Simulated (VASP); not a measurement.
# MgNi3C (Pm-3m) in VASP: notebook

MgNi3C is run at these levels: PBEsol; tasks: single point, relaxation of cell and atoms.

All numbers are computed with VASP 6.6.1; they aren't measurements. Logs are shortened: lines on timing, memory, paths and dates and some standing lists are left out, and cuts for length are marked.

### 1 The cell of the first run

It takes space group Pm-3m (No. 221, cubic). The conventional cell has a = 3.846 Å, b = 3.846 Å, c = 3.846 Å, α = 90.00°, β = 90.00°, γ = 90.00°. Mg (site symmetry m-3m) has 12 Ni at 2.72 Å and 8 C at 3.33 Å within 3.6 Å. Ni (site symmetry 4/mmm) has 2 C at 1.92 Å within 2.6 Å. C (site symmetry m-3m) has 6 Ni at 1.92 Å within 2.6 Å.

### 2 Single point, PBEsol (11.38 Å³/atom)

File INCAR:

```
PREC = Accurate
ENCUT = 520
EDIFF = 1E-6
ISMEAR = 0
SIGMA = 0.1
LREAL = False
LASPH = True
NELM = 60
ALGO = Normal
ISIF = 2
LWAVE = False
LCHARG = True
GGA = PS
LELF = True
LVHAR = True
NBANDS = 26
```

File KPOINTS:

```
regular mesh
0
Gamma
  10 10 10
```

File POSCAR:

```
MgNi3C
1.0
    3.8461859099      0.0000000000      0.0000000000
    0.0000000000      3.8461859099      0.0000000000
    0.0000000000      0.0000000000      3.8461859099
Mg Ni C
1 3 1
Direct
    0.0000000000      0.0000000000      0.0000000000
    0.0000000000      0.5000000000      0.5000000000
    0.5000000000      0.0000000000      0.5000000000
    0.5000000000      0.5000000000      0.0000000000
    0.5000000000      0.5000000000      0.5000000000
```

Potentials or basis: VASP PAW PBE potentials, release 64 (Mg, Ni, C).

Started as:

```console
cat potpaw_PBE.64/Mg/POTCAR potpaw_PBE.64/Ni/POTCAR potpaw_PBE.64/C/POTCAR > POTCAR
mpirun -np 1 vasp_std > vasp.out
```

OUTCAR:

```text
PREC = Accurate
   ENCUT = 520
   EDIFF = 1E-6
   ISMEAR = 0
   LREAL = False
   LASPH = True
   NELM = 60
   ISIF = 2
   GGA = PS

 ion  position               nearest neighbor table
   1  0.000  0.000  0.000-   2 2.72   3 2.72   4 2.72   2 2.72   3 2.72   2 2.72   4 2.72   2 2.72
                             3 2.72   4 2.72   3 2.72   4 2.72
   2  0.000  0.500  0.500-   5 1.92   5 1.92   4 2.72   1 2.72   1 2.72   4 2.72   1 2.72   3 2.72
                             1 2.72   3 2.72   4 2.72   3 2.72   4 2.72   3 2.72
   3  0.500  0.000  0.500-   5 1.92   5 1.92   4 2.72   1 2.72   1 2.72   4 2.72   2 2.72   4 2.72
                             2 2.72   4 2.72   1 2.72   2 2.72   1 2.72   2 2.72
   4  0.500  0.500  0.000-   5 1.92   5 1.92   3 2.72   1 2.72   2 2.72   3 2.72   2 2.72   1 2.72
                             3 2.72   3 2.72   1 2.72   2 2.72   2 2.72   1 2.72
   5  0.500  0.500  0.500-   2 1.92   3 1.92   4 1.92   4 1.92   3 1.92   2 1.92

  LATTYP: Found a simple cubic cell.
 ALAT       =     3.8461859099

  Lattice vectors:

 A1 = (   3.8461859099,   0.0000000000,   0.0000000000)
 A2 = (   0.0000000000,   3.8461859099,   0.0000000000)
 A3 = (   0.0000000000,   0.0000000000,   3.8461859099)

Analysis of symmetry for initial positions (statically):
=====================================================================
 Subroutine PRICEL returns:
 Original cell was already a primitive cell.

 Routine SETGRP: Setting up the symmetry group for a
 simple cubic supercell.

 Subroutine GETGRP returns: Found 48 space group operations
 (whereof 48 operations were pure point group operations)
 out of a pool of 48 trial point group operations.

The static configuration has the point symmetry O_h .

Analysis of symmetry for dynamics (positions and initial velocities):
=====================================================================
 Subroutine PRICEL returns:
 Original cell was already a primitive cell.

 Routine SETGRP: Setting up the symmetry group for a
 simple cubic supercell.

 Subroutine GETGRP returns: Found 48 space group operations
 (whereof 48 operations were pure point group operations)
 out of a pool of 48 trial point group operations.

The dynamic configuration has the point symmetry O_h .

 Subroutine INISYM returns: Found 48 space group operations
 (whereof 48 operations are pure point group operations),
 and found     1 'primitive' translations

----------------------------------------------------------------------------------------

[... 102 lines left out ...]
   IBRION =     -1    ionic relax: 0-MD 1-quasi-New 2-CG
   NFREE  =      0    steps in history (QN), initial steepest desc. (CG)
   ISIF   =      2    stress and relaxation
   ISYM   =      2    0-nonsym 1-usesym 2-fastsym
   POTIM  = 0.5000    time-step for ionic-motion
   TEBEG  =    0.0;   TEEND  =   0.0 temperature during run
   PSTRESS=    0.0 pullay stress
   NELECT =      36.0000    total number of electrons
   NUPDOWN=      -1.0000    fix difference up-down
   EMIN   =  10.00;   EMAX   =-10.00  energy-range for DOS
   EFERMI =   0.00;   METHOD = LEGACY
   ISMEAR =     0;   SIGMA  =   0.10  broadening in eV -4-tet -1-fermi 0-gaus
   EFERMI_NEDOS =   21; number of points for ismear=-14 and -15
   IALGO  =     38    algorithm
   IMIX   =      4    mixing-type and parameters
     AMIX     =   0.40;   BMIX     =  1.00
     AMIX_MAG =   1.60;   BMIX_MAG =  1.00
  volume/ion in A,a.u.               =      11.38        76.79
  Fermi-wavevector in a.u.,A,eV,Ry     =   1.405439  2.655895 26.875034  1.975259
  Thomas-Fermi vector in A             =   2.527900
   LORBIT       =      0    0 simple, 1 ext, 2 COOP (PROOUT), +10 PAW based schemes
   GGA     = PS    functional components
   LHFCALC =     F    Hartree Fock is set to
   AEXX    =    0.0000 exact exchange contribution
   IVDW    =     0    specifies the selected vdW correction
   LEPSILON=     F    determine dielectric tensor
   LRPA    =     F    only Hartree local field effects (RPA)
 non-spin polarized calculation
 Gauss-broadening in eV      SIGMA  =   0.10
  energy-cutoff  :      520.00
  volume of cell :       56.90
 maximum number of plane-waves:      1568
 NGX is ok and might be reduce to    30
   NGX = 15   NGY = 15   NGZ = 15

 number of electron      36.0000047 magnetization

 Free energy of the ion-electron system (eV)
  ---------------------------------------------------
  ext. energy  EPLUGINS =         0.00000000
  ---------------------------------------------------
  free energy    TOTEN  =       -30.54531735 eV

  energy without entropy =      -30.51570747  energy(sigma->0) =      -30.53051241

 E-fermi :   7.2032     XC(G=0): -12.0789

 val. band max:        7.1957092496   @ k =   0.4000   0.4000   0.4000
 cond. band min:       7.2123208537   @ k =   0.3000   0.3000   0.2000
 fundamental gap:      0.0166116041
 Fermi energy:         7.2031537349

 k-point     1 :       0.0000    0.0000    0.0000
  band No.  band energies     occupation
      1      -6.0212      2.00000
      2       1.1542      2.00000
      3       3.9279      2.00000
      4       3.9279      2.00000
      5       3.9279      2.00000
      6       4.0238      2.00000
[... 685 lines left out ...]
     25      14.9140      0.00000
     26      15.4265      0.00000

 [... further k-points ...]

------------------------ aborting loop because EDIFF is reached ----------------------------------------

  FORCE on cell =-STRESS in cart. coord.  units (eV):
  Direction    XX          YY          ZZ          XY          YZ          ZX
  --------------------------------------------------------------------------------------
  -------------------------------------------------------------------------------------
  Total       -3.4093407     -3.4093407     -3.4093407      0.0000000      0.0000000      0.0000000
  in kB      -96.0041844    -96.0041844    -96.0041844      0.0000000      0.0000000      0.0000000
  external PRESSURE =     -96.0041844 kB  Pullay stress =       0.0000000 kB

 VOLUME and BASIS-vectors are now :
 -----------------------------------------------------------------------------
  energy-cutoff  :      520.00
  volume of cell :       56.90
      direct lattice vectors                 reciprocal lattice vectors
     3.846185910  0.000000000  0.000000000     0.259997833  0.000000000  0.000000000
     0.000000000  3.846185910  0.000000000     0.000000000  0.259997833  0.000000000
     0.000000000  0.000000000  3.846185910     0.000000000  0.000000000  0.259997833

 POSITION                                       TOTAL-FORCE (eV/Angst)
 -----------------------------------------------------------------------------------
      0.00000      0.00000      0.00000         0.000000      0.000000      0.000000
      0.00000      1.92309      1.92309         0.000000      0.000000      0.000000
      1.92309      0.00000      1.92309         0.000000      0.000000      0.000000
      1.92309      1.92309      0.00000         0.000000      0.000000      0.000000
      1.92309      1.92309      1.92309         0.000000      0.000000      0.000000
 -----------------------------------------------------------------------------------
    total drift:                                0.000000      0.000000     -0.000000

  FREE ENERGIE OF THE ION-ELECTRON SYSTEM (eV)
  ---------------------------------------------------
  free  energy   TOTEN  =       -30.5453173523 eV

  energy  without entropy=      -30.5157074727  energy(sigma->0) =      -30.53051241
```

It took 92 s on 1 thread of Intel Xeon 8259CL, shared host; peak memory 0.23 GiB.

Results:

* Free energy: -30.5453 eV
* Pressure: -9.6 GPa
* Band gap on the k mesh: zero (bands 18 and 19 overlap by 0.85 eV)

Levels at points of the mesh, in eV from the Fermi level:
| k point | band 16 | band 17 | band 18 | band 19 | band 20 | band 21 |
| --- | --- | --- | --- | --- | --- | --- |
| (0.00, 0.00, 0.00) | -0.70 | -0.70 | -0.70 | -0.42 | 3.07 | 4.91 |
| (0.50, 0.00, 0.00) | -0.93 | -0.70 | 0.16 | 0.16 | 3.23 | 3.98 |
| (0.50, 0.50, 0.00) | -0.94 | -0.35 | -0.09 | -0.09 | 1.23 | 4.51 |
| (0.50, 0.50, 0.50) | -0.93 | -0.63 | -0.63 | -0.63 | 1.14 | 1.14 |

Caveat: the cell stands under tension; the PAW data sets were made with another functional, which shifts forces and pressure a little.

(Part 1 of 2 ends here.)
